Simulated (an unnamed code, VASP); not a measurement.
## Cross-check of K3YCl6 (P2_1/c) between VASP and the unnamed code

Wanted: the spread between two codes on one cell, functional and k mesh. Of the first pair: The structure shown is the start of the unnamed-code relaxation below; VASP solves that cell, so the two are compared at the walk's first step.

Program: the unnamed code. Level of theory: plane waves, with VASP 6.6.1 beside it; PBEsol. Results are calculated unless marked as measured.

## 1. Starting point

The structure is monoclinic, space group P2_1/c (No. 14). The conventional cell has a = 13.047 Å, b = 7.742 Å, c = 12.505 Å, α = 90.00°, β = 109.05°, γ = 90.00°. Nearest to K lie 8 Cl at 3.00 to 3.62 Å. Nearest to K lie 7 Cl at 3.16 to 3.67 Å. Nearest to K lie 8 Cl at 3.14 to 3.59 Å. Y has 6 Cl at 2.63 to 2.66 Å nearest. Nearest to Y lie 6 Cl at 2.60 to 2.68 Å. Cl has 1 Y at 2.60 Å and 4 K at 3.25 to 3.63 Å nearest. Farther neighbours and most contacts between anions are not listed.

Coordinates:

```cif
data_structure
_symmetry_space_group_name_H-M 'P2_1/c'
_symmetry_Int_Tables_number 14
_cell_length_a 13.0472
_cell_length_b 7.7416
_cell_length_c 12.5050
_cell_angle_alpha 90.000
_cell_angle_beta 109.046
_cell_angle_gamma 90.000
_cell_volume 1193.93
loop_
_atom_site_label
_atom_site_type_symbol
_atom_site_symmetry_multiplicity
_atom_site_Wyckoff_symbol
_atom_site_fract_x
_atom_site_fract_y
_atom_site_fract_z
_atom_site_occupancy
K1 K 4 e 0.68586 0.56302 0.73473 1
K2 K 4 e 0.90006 0.03599 0.64150 1
K3 K 4 e 0.67871 0.07223 0.88856 1
Y1 Y 2 d 0.50000 0.00000 0.50000 1
Y2 Y 2 a 0.00000 0.00000 0.00000 1
Cl1 Cl 4 e 0.88392 0.50401 0.63439 1
Cl2 Cl 4 e 0.65488 0.71433 0.99656 1
Cl3 Cl 4 e 0.65741 0.21382 0.60881 1
Cl4 Cl 4 e 0.49987 0.36040 0.80543 1
Cl5 Cl 4 e 0.85334 0.83248 0.84011 1
Cl6 Cl 4 e 0.89864 0.29307 0.91035 1
```

## 2. The unnamed code: relaxation, PBEsol

The unnamed code runs on its default PAW (the set named soft_2) files.

The two programs are compared at the cell with which this relaxation starts, whose forces are those of its first step.

Input file input.yaml:

```yaml
crystal:
  lattice:
    - [13.0472171, 0.0, 0.0]
    - [0.0, 7.7415546, 0.0]
    - [-4.0807402, 0.0, 11.8203955]
  atoms:
    - { symbol: K, position: [0.68586315, 0.56302375, 0.73473435] }
    - { symbol: K, position: [0.31413685, 0.43697625, 0.26526565] }
    - { symbol: K, position: [0.31413685, 0.06302375, 0.76526565] }
    - { symbol: K, position: [0.68586315, 0.93697625, 0.23473435] }
    - { symbol: K, position: [0.90006142, 0.03599154, 0.64150413] }
    - { symbol: K, position: [0.09993858, 0.96400846, 0.35849587] }
    - { symbol: K, position: [0.09993858, 0.53599154, 0.85849587] }
    - { symbol: K, position: [0.90006142, 0.46400846, 0.14150413] }
    - { symbol: K, position: [0.67870978, 0.0722287, 0.88856185] }
    - { symbol: K, position: [0.32129022, 0.9277713, 0.11143815] }
    - { symbol: K, position: [0.32129022, 0.5722287, 0.61143815] }
    - { symbol: K, position: [0.67870978, 0.4277713, 0.38856185] }
    - { symbol: "Y", position: [0.5, 0.0, 0.5] }
    - { symbol: "Y", position: [0.5, 0.5, 0.0] }
    - { symbol: "Y", position: [0.0, 0.0, 0.0] }
    - { symbol: "Y", position: [0.0, 0.5, 0.5] }
    - { symbol: Cl, position: [0.88391987, 0.5040114, 0.63438664] }
    - { symbol: Cl, position: [0.11608013, 0.4959886, 0.36561336] }
    - { symbol: Cl, position: [0.11608013, 0.0040114, 0.86561336] }
    - { symbol: Cl, position: [0.88391987, 0.9959886, 0.13438664] }
    - { symbol: Cl, position: [0.65488043, 0.71432604, 0.9965635] }
    - { symbol: Cl, position: [0.34511957, 0.28567396, 0.0034365] }
    - { symbol: Cl, position: [0.34511957, 0.21432604, 0.5034365] }
    - { symbol: Cl, position: [0.65488043, 0.78567396, 0.4965635] }
    - { symbol: Cl, position: [0.65741072, 0.21381931, 0.60881191] }
    - { symbol: Cl, position: [0.34258928, 0.78618069, 0.39118809] }
    - { symbol: Cl, position: [0.34258928, 0.71381931, 0.89118809] }
    - { symbol: Cl, position: [0.65741072, 0.28618069, 0.10881191] }
    - { symbol: Cl, position: [0.49987073, 0.36039539, 0.80542591] }
    - { symbol: Cl, position: [0.50012927, 0.63960461, 0.19457409] }
    - { symbol: Cl, position: [0.50012927, 0.86039539, 0.69457409] }
    - { symbol: Cl, position: [0.49987073, 0.13960461, 0.30542591] }
    - { symbol: Cl, position: [0.85334323, 0.83247955, 0.84010586] }
    - { symbol: Cl, position: [0.14665677, 0.16752045, 0.15989414] }
    - { symbol: Cl, position: [0.14665677, 0.33247955, 0.65989414] }
    - { symbol: Cl, position: [0.85334323, 0.66752045, 0.34010586] }
    - { symbol: Cl, position: [0.89864104, 0.29307055, 0.91035495] }
    - { symbol: Cl, position: [0.10135896, 0.70692945, 0.08964505] }
    - { symbol: Cl, position: [0.10135896, 0.79307055, 0.58964505] }
    - { symbol: Cl, position: [0.89864104, 0.20692945, 0.41035495] }
basis:
  ecutwfc: 420
  xc_grid: 2
hamiltonian:
  xc: pbesol
kpoints:
  mp_grid: { grid: [3, 4, 3] }
scf:
  occupations: { method: fermi_dirac, width: 0.01 }
  max_iter: 150
output:
  forces: true
  stress: true
relax:
  f_tol: 0.01
  max_steps: 60
  cell: {}
checkpoint:
  write: "../pbesol.run"
  compress: false
  write_wavefunctions: false
  write_every: 100000
```

Launch:

```
$ dft run input.yaml --threads 4 --pin off --max-ram 6594MiB --backend cpu --events-out ev --progress --plain --runs-dir out
```

Numbers of over 12 decimals in the logs are rounded to 6 here.

Log:

```text
Engine: dft, x86_64-unknown-linux-gnu
Pseudopotentials: kind: paw
Pseudopotential: K, paw, valence charge 9, recommended cutoff 420 eV (normal), K.paw
Pseudopotential: Y, paw, valence charge 11, recommended cutoff 420 eV (normal), Y.paw
Pseudopotential: Cl, paw, valence charge 7, recommended cutoff 420 eV (normal), Cl.paw
Functional definition: PBEsol
  exchange = pbesol_x
  correlation = pbesol_c
Crystal: 40 atoms, lattice volume = 1193.928 Å³
Basis set: ecut = 420 eV, 23287 PW (Γ), exchange–correlation on 180×108×180 points (8 copies of the dense FFT grid, shifted against one another)
Bands: 200, of which v1, the nominal top of the filled ones, is band 160 counted from 1 (159 counted from 0)
Symmetry: 4 space group operations
Space group: P21/c (ITA 14), of the structure as read, at distance tolerance 1.1e-4 Å
k-points: 15 of 36
Non-local potential: K, projectors of the file, l = 0: 3, l = 1: 2, l = 2: 2
Non-local potential: Y, projectors of the file, l = 0: 3, l = 1: 2, l = 2: 2, l = 3: 1
Non-local potential: Cl, projectors of the file, l = 0: 2, l = 1: 2, l = 2: 2
PAW form: soft (Blöchl's): semilocal exchange-correlation on the pseudo side does not see the compensation charge
PAW frozen core: K, regenerated for the run's functional, and the local potential with it (the file was generated under x = pbe(κ = 0.804, μ = 0.219515), c = pbe(β = 0.066725))
PAW frozen core: Y, regenerated for the run's functional, and the local potential with it (the file was generated under x = pbe(κ = 0.804, μ = 0.219515), c = pbe(β = 0.066725))
PAW frozen core: Cl, regenerated for the run's functional, and the local potential with it (the file was generated under x = pbe(κ = 0.804, μ = 0.219515), c = pbe(β = 0.066725))
PAW one-centre angular grid: K, 110 points (default); XC on 64 Gauss nodes
PAW one-centre angular grid: Y, 590 points (default); XC on 64 Gauss nodes
PAW one-centre angular grid: Cl, 110 points (default); XC on 64 Gauss nodes
Initial density: superposition of atomic densities (neutral atoms: chi_scale 0, normalization atom), corrected by the library's trained network
Initial wavefunctions: pseudopotential atomic-orbital guess
Functional: x = pbesol(κ = 0.804, μ = 0.123457), c = pbesol(β = 0.046)
SCF iter   1: F=—  HF=-58917.270889 eV  |F-HF|=—  |Δ(HF+E_count)|=         —  Δρ=3.43e-3  dr2=2.15e-1  ethr=1.77e-3  ⟨swp⟩=7.0  Hψ=11842  notcnv=0  defer=114
preconditioner: auto → Resta (q_TF=auto, 2.191 Å⁻¹)  ε∞=3.0  [insulator: Δε(μ)=4.892 eV  Ē_g=12.498 eV  σ=0.010 eV  W_gap=1.00  n_scr=210 (ndim 8)  ℏωp=17.5 eV  f_vac=0.077  D(μ)=0.00/eV (n_scr^D=0)  ε∞_Penn≈3.0]
SCF iter   2: F=—  HF=-58917.223232 eV  |F-HF|=—  |Δ(HF+E_count)|=   4.77e-2  Δρ=1.25e-3  dr2=2.10e-2  ethr=6.73e-5  ⟨swp⟩=3.0  Hψ=4809  notcnv=0  defer=409
SCF iter   3: F=—  HF=-58917.220486 eV  |F-HF|=—  |Δ(HF+E_count)|=   2.75e-3  Δρ=4.03e-4  dr2=1.62e-3  ethr=6.57e-6  ⟨swp⟩=2.0  Hψ=4752  notcnv=0  defer=409
SCF iter   4: F=—  HF=-58917.221007 eV  |F-HF|=—  |Δ(HF+E_count)|=   5.21e-4  Δρ=6.02e-5  dr2=8.29e-5  ethr=5.05e-7  ⟨swp⟩=2.3  Hψ=4224  notcnv=0  defer=409
SCF iter   5: F=—  HF=-58917.221368 eV  |F-HF|=—  |Δ(HF+E_count)|=   3.62e-4  Δρ=2.00e-5  dr2=5.82e-6  ethr=2.59e-8  ⟨swp⟩=2.0  Hψ=4571  notcnv=0  defer=409
SCF iter   6: F=—  HF=-58917.221377 eV  |F-HF|=—  |Δ(HF+E_count)|=   8.16e-6  Δρ=6.32e-6  dr2=7.48e-7  ethr=1.82e-9  ⟨swp⟩=2.0  Hψ=4555  notcnv=0  defer=409
SCF iter   7: F=-58917.221377 eV  HF=-58917.221377 eV  |F-HF|=4.15e-8  |Δ(HF+E_count)|=   3.58e-7  Δρ=1.48e-6  dr2=4.52e-8  ethr=3.13e-11  ⟨swp⟩=4.0  Hψ=8940  notcnv=0
SCF 1 converged in 7 iterations: F = -58917.221377 eV  dr2 = 4.52e-8
  greatest PAW one-centre occupation: 0.993 electrons in one spin orbital (limit 2), on the Y atom at site 15 (counted from 0), in its partial waves of l = 0
relax step   1: F+E_penalty+E_count = -58917.22137701 eV  Δ(F+E_penalty+E_count) = +0.000e0 eV  max|allowed force component| = 1.409e-1 eV/Å  Δτ_max = 0.0000 Å  P = -0.684 GPa  Ω = 1193.928 Å³  (7 SCF iters, dr2 threshold 1.00e-7 eV, accepted)
Crystal: 40 atoms, lattice volume = 1173.590 Å³
Basis set: ecut = 420 eV, 22941 PW (Γ), exchange–correlation on 180×108×180 points (8 copies of the dense FFT grid, shifted against one another)
Initial density: handed on by an earlier stage of this run
Initial wavefunctions: those handed on with the density
iter 1 solved again at ethr=9.88e-6 eV; its pass at ethr=3.10e-3 eV (dr2=3.16e-2 eV) is discarded
SCF iter   1: F=—  HF=-58917.287065 eV  |F-HF|=—  |Δ(HF+E_count)|=         —  Δρ=1.02e-3  dr2=3.31e-2  ethr=9.88e-6  ⟨swp⟩=7.9  Hψ=13216  notcnv=0  defer=3
preconditioner: auto → Resta (q_TF=auto, 2.197 Å⁻¹)  ε∞=2.9  [insulator: Δε(μ)=5.012 eV  Ē_g=12.624 eV  σ=0.010 eV  W_gap=1.00  n_scr=210 (ndim 8)  ℏωp=17.6 eV  f_vac=0.067  D(μ)=0.00/eV (n_scr^D=0)  ε∞_Penn≈2.9]
[...]
iter 1 solved again at ethr=4.70e-7 eV; its pass at ethr=3.10e-3 eV (dr2=1.51e-3 eV) is discarded
SCF iter   1: F=—  HF=-58917.428127 eV  |F-HF|=—  |Δ(HF+E_count)|=         —  Δρ=5.77e-6  dr2=4.53e-8  ethr=4.70e-7  ⟨swp⟩=6.1  Hψ=20739  notcnv=0
[...]
SCF converged after 4 iterations
Free energy (F): -58917.428343 eV
Harris-Foulkes:  -58917.428343 eV  (|F-HF|=1.46e-11)
Internal energy: -58917.428343 eV  (E = F + TS)
E sigma→0 (E₀):  -58917.428343 eV
Fermi energy:    4.159434 eV
--- Per-component energies (eV) ---
  E_band       = -2482.539379
  E_kinetic    = 8134.406760
  E_local      = -16545.693898  (includes V_loc(G=0)·N_el)
  E_nonlocal   = 1059.925429
  E_hartree    = 5527.971425
  E_xc         = -4841.563094
  E_vxc        = -5681.782655  (∫ρ·V_xc dr)
  E_paw        = -35638.277183  (= ΣΔE_a)
  E_vpaw       = -505.341118  (= ΣTr[D̂ρ^β])
  E_aug_tail   = 0.002204  (compensation charges beyond the density's cutoff)
  E_ewald      = -16617.972071
  E_core_change = 3.772084  (= ΣΔE_core)
  E_smearing   = -0.000000  (= −TS)
  E_closure    = 0.000000  (closes the sum)
  Σ components = -58917.428343   (vs F -58917.428343, Δ=0.00e0)
--- Forces (eV/Å), atoms counted from 1 ---
  atom   1  K     -0.00026853    -0.00012299     0.00027751
  atom   2  K      0.00026853     0.00012299    -0.00027751
  atom   3  K      0.00026853    -0.00012299    -0.00027751
  atom   4  K     -0.00026853     0.00012299     0.00027751
  atom   5  K      0.00011624    -0.00000822     0.00014416
  atom   6  K     -0.00011624     0.00000822    -0.00014416
  atom   7  K     -0.00011624    -0.00000822    -0.00014416
  atom   8  K      0.00011624     0.00000822     0.00014416
  atom   9  K      0.00063027     0.00028466     0.00050047
  atom  10  K     -0.00063027    -0.00028466    -0.00050047
  atom  11  K     -0.00063027     0.00028466    -0.00050047
  atom  12  K      0.00063027    -0.00028466     0.00050047
  atom  13  Y      0.00000000     0.00000000     0.00000000
  atom  14  Y      0.00000000     0.00000000    -0.00000000
  atom  15  Y     -0.00000000     0.00000000     0.00000000
  atom  16  Y      0.00000000     0.00000000     0.00000000
  atom  17  Cl     0.00003325    -0.00000655    -0.00023549
  atom  18  Cl    -0.00003325     0.00000655     0.00023549
  atom  19  Cl    -0.00003325    -0.00000655     0.00023549
  atom  20  Cl     0.00003325     0.00000655    -0.00023549
  atom  21  Cl     0.00003681    -0.00011483    -0.00030947
  atom  22  Cl    -0.00003681     0.00011483     0.00030947
  atom  23  Cl    -0.00003681    -0.00011483     0.00030947
  atom  24  Cl     0.00003681     0.00011483    -0.00030947
[...]
atom  33  Cl     0.00040013     0.00049913     0.00010075
  atom  34  Cl    -0.00040013    -0.00049913    -0.00010075
  atom  35  Cl    -0.00040013     0.00049913    -0.00010075
  atom  36  Cl     0.00040013    -0.00049913     0.00010075
  atom  37  Cl     0.00016928     0.00004826     0.00006885
  atom  38  Cl    -0.00016928    -0.00004826    -0.00006885
  atom  39  Cl    -0.00016928     0.00004826    -0.00006885
  atom  40  Cl     0.00016928    -0.00004826     0.00006885
  max |Σ_I F_I| component: 1.63e-19 eV/Å
--- Stress (GPa, compression-positive) ---
       -0.001406       0.000000       0.000051
        0.000000       0.000515       0.000000
        0.000051       0.000000       0.000467
  P = ⅓ Tr σ = -0.0001 GPa (-0.001 kbar)
--- Relaxed structure (14 steps of the walk, 13 accepted, 1 SCFs on fresh bases) ---
  F+E_penalty+E_count = -58917.42834311 eV   max|allowed force component| = 6.303e-4 eV/Å   (the final SCF, on the basis selected at the relaxed cell)
  cell:  # Å, volume = 1173.0037 Å³
    - [12.967238, 1.3502287534990078e-17, -0.143374]
    - [8.011570235696098e-18, 7.716848, 3.958841292485238e-18]
    - [-4.185618, 1.8215893062329056e-18, 11.768555]
  atoms:
    - { symbol: K, position: [0.688387, 0.552780, 0.731812] }
    - { symbol: K, position: [0.311613, 0.447220, 0.268188] }
    - { symbol: K, position: [0.311613, 0.052780, 0.768188] }
    - { symbol: K, position: [0.688387, 0.947220, 0.231812] }
    - { symbol: K, position: [0.890029, -0.046935, 0.627631] }
    - { symbol: K, position: [0.109971, 1.046935, 0.372369] }
    - { symbol: K, position: [0.109971, 0.453065, 0.872369] }
    - { symbol: K, position: [0.890029, 0.546935, 0.127631] }
    - { symbol: K, position: [0.676404, 0.080736, 0.891142] }
    - { symbol: K, position: [0.323596, 0.919264, 0.108858] }
    - { symbol: K, position: [0.323596, 0.580736, 0.608858] }
    - { symbol: K, position: [0.676404, 0.419264, 0.391142] }
    - { symbol: Y, position: [0.5, 0, 0.500000] }
    - { symbol: Y, position: [0.5, 0.500000, 1.734723475976807e-18] }
    - { symbol: Y, position: [0, 0, 0] }
    - { symbol: Y, position: [0.0, 0.500000, 0.500000] }
    - { symbol: Cl, position: [0.900818, 0.535295, 0.647545] }
    - { symbol: Cl, position: [0.099182, 0.464705, 0.352455] }
    - { symbol: Cl, position: [0.099182, 0.035295, 0.852455] }
    - { symbol: Cl, position: [0.900818, 0.964705, 0.147545] }
    - { symbol: Cl, position: [0.645352, 0.734957, 1.002156] }
    - { symbol: Cl, position: [0.354648, 0.265043, -0.00215576] }
    - { symbol: Cl, position: [0.354648, 0.234957, 0.497844] }
    - { symbol: Cl, position: [0.645352, 0.765043, 0.502156] }
    - { symbol: Cl, position: [0.666626, 0.201741, 0.608056] }
    - { symbol: Cl, position: [0.333374, 0.798259, 0.391944] }
    - { symbol: Cl, position: [0.333374, 0.701741, 0.891944] }
    - { symbol: Cl, position: [0.666626, 0.298259, 0.108056] }
    - { symbol: Cl, position: [0.502721, 0.371970, 0.804974] }
    - { symbol: Cl, position: [0.497279, 0.628030, 0.195026] }
    - { symbol: Cl, position: [0.497279, 0.871970, 0.695026] }
    - { symbol: Cl, position: [0.502721, 0.128030, 0.304974] }
    - { symbol: Cl, position: [0.842483, 0.834781, 0.847929] }
    - { symbol: Cl, position: [0.157517, 0.165219, 0.152071] }
    - { symbol: Cl, position: [0.157517, 0.334781, 0.652071] }
    - { symbol: Cl, position: [0.842483, 0.665219, 0.347929] }
    - { symbol: Cl, position: [0.892956, 0.294975, 0.928341] }
    - { symbol: Cl, position: [0.107044, 0.705025, 0.071659] }
    - { symbol: Cl, position: [0.107044, 0.794975, 0.571659] }
    - { symbol: Cl, position: [0.892956, 0.205025, 0.428341] }
```

Elapsed: 7.7 min, on 4 threads of Intel Xeon 6975P-C (Granite Rapids), shared host; peak memory 5.5 GiB.

The column dr2 measures how far the density is from self-consistency, as an energy; F and HF (Harris–Foulkes) agree once it is small.

(Part 1 of 2 ends here.)

[Lines on the potential files, build, host, timing and source positions are cut from VASP's logs without a mark.]

[Logs are printed without paths, hosts, clocks, repeated set-up lines and the standing remarks that a program may print on its own settings, such as how far it seeks lower states.]

[Hosts, paths, dates, database ids (printed as entryN), source tags and the programs' standing remarks are cut or masked in the printed files.]

[VASP runs that did not converge can be left out without a line of their own.]
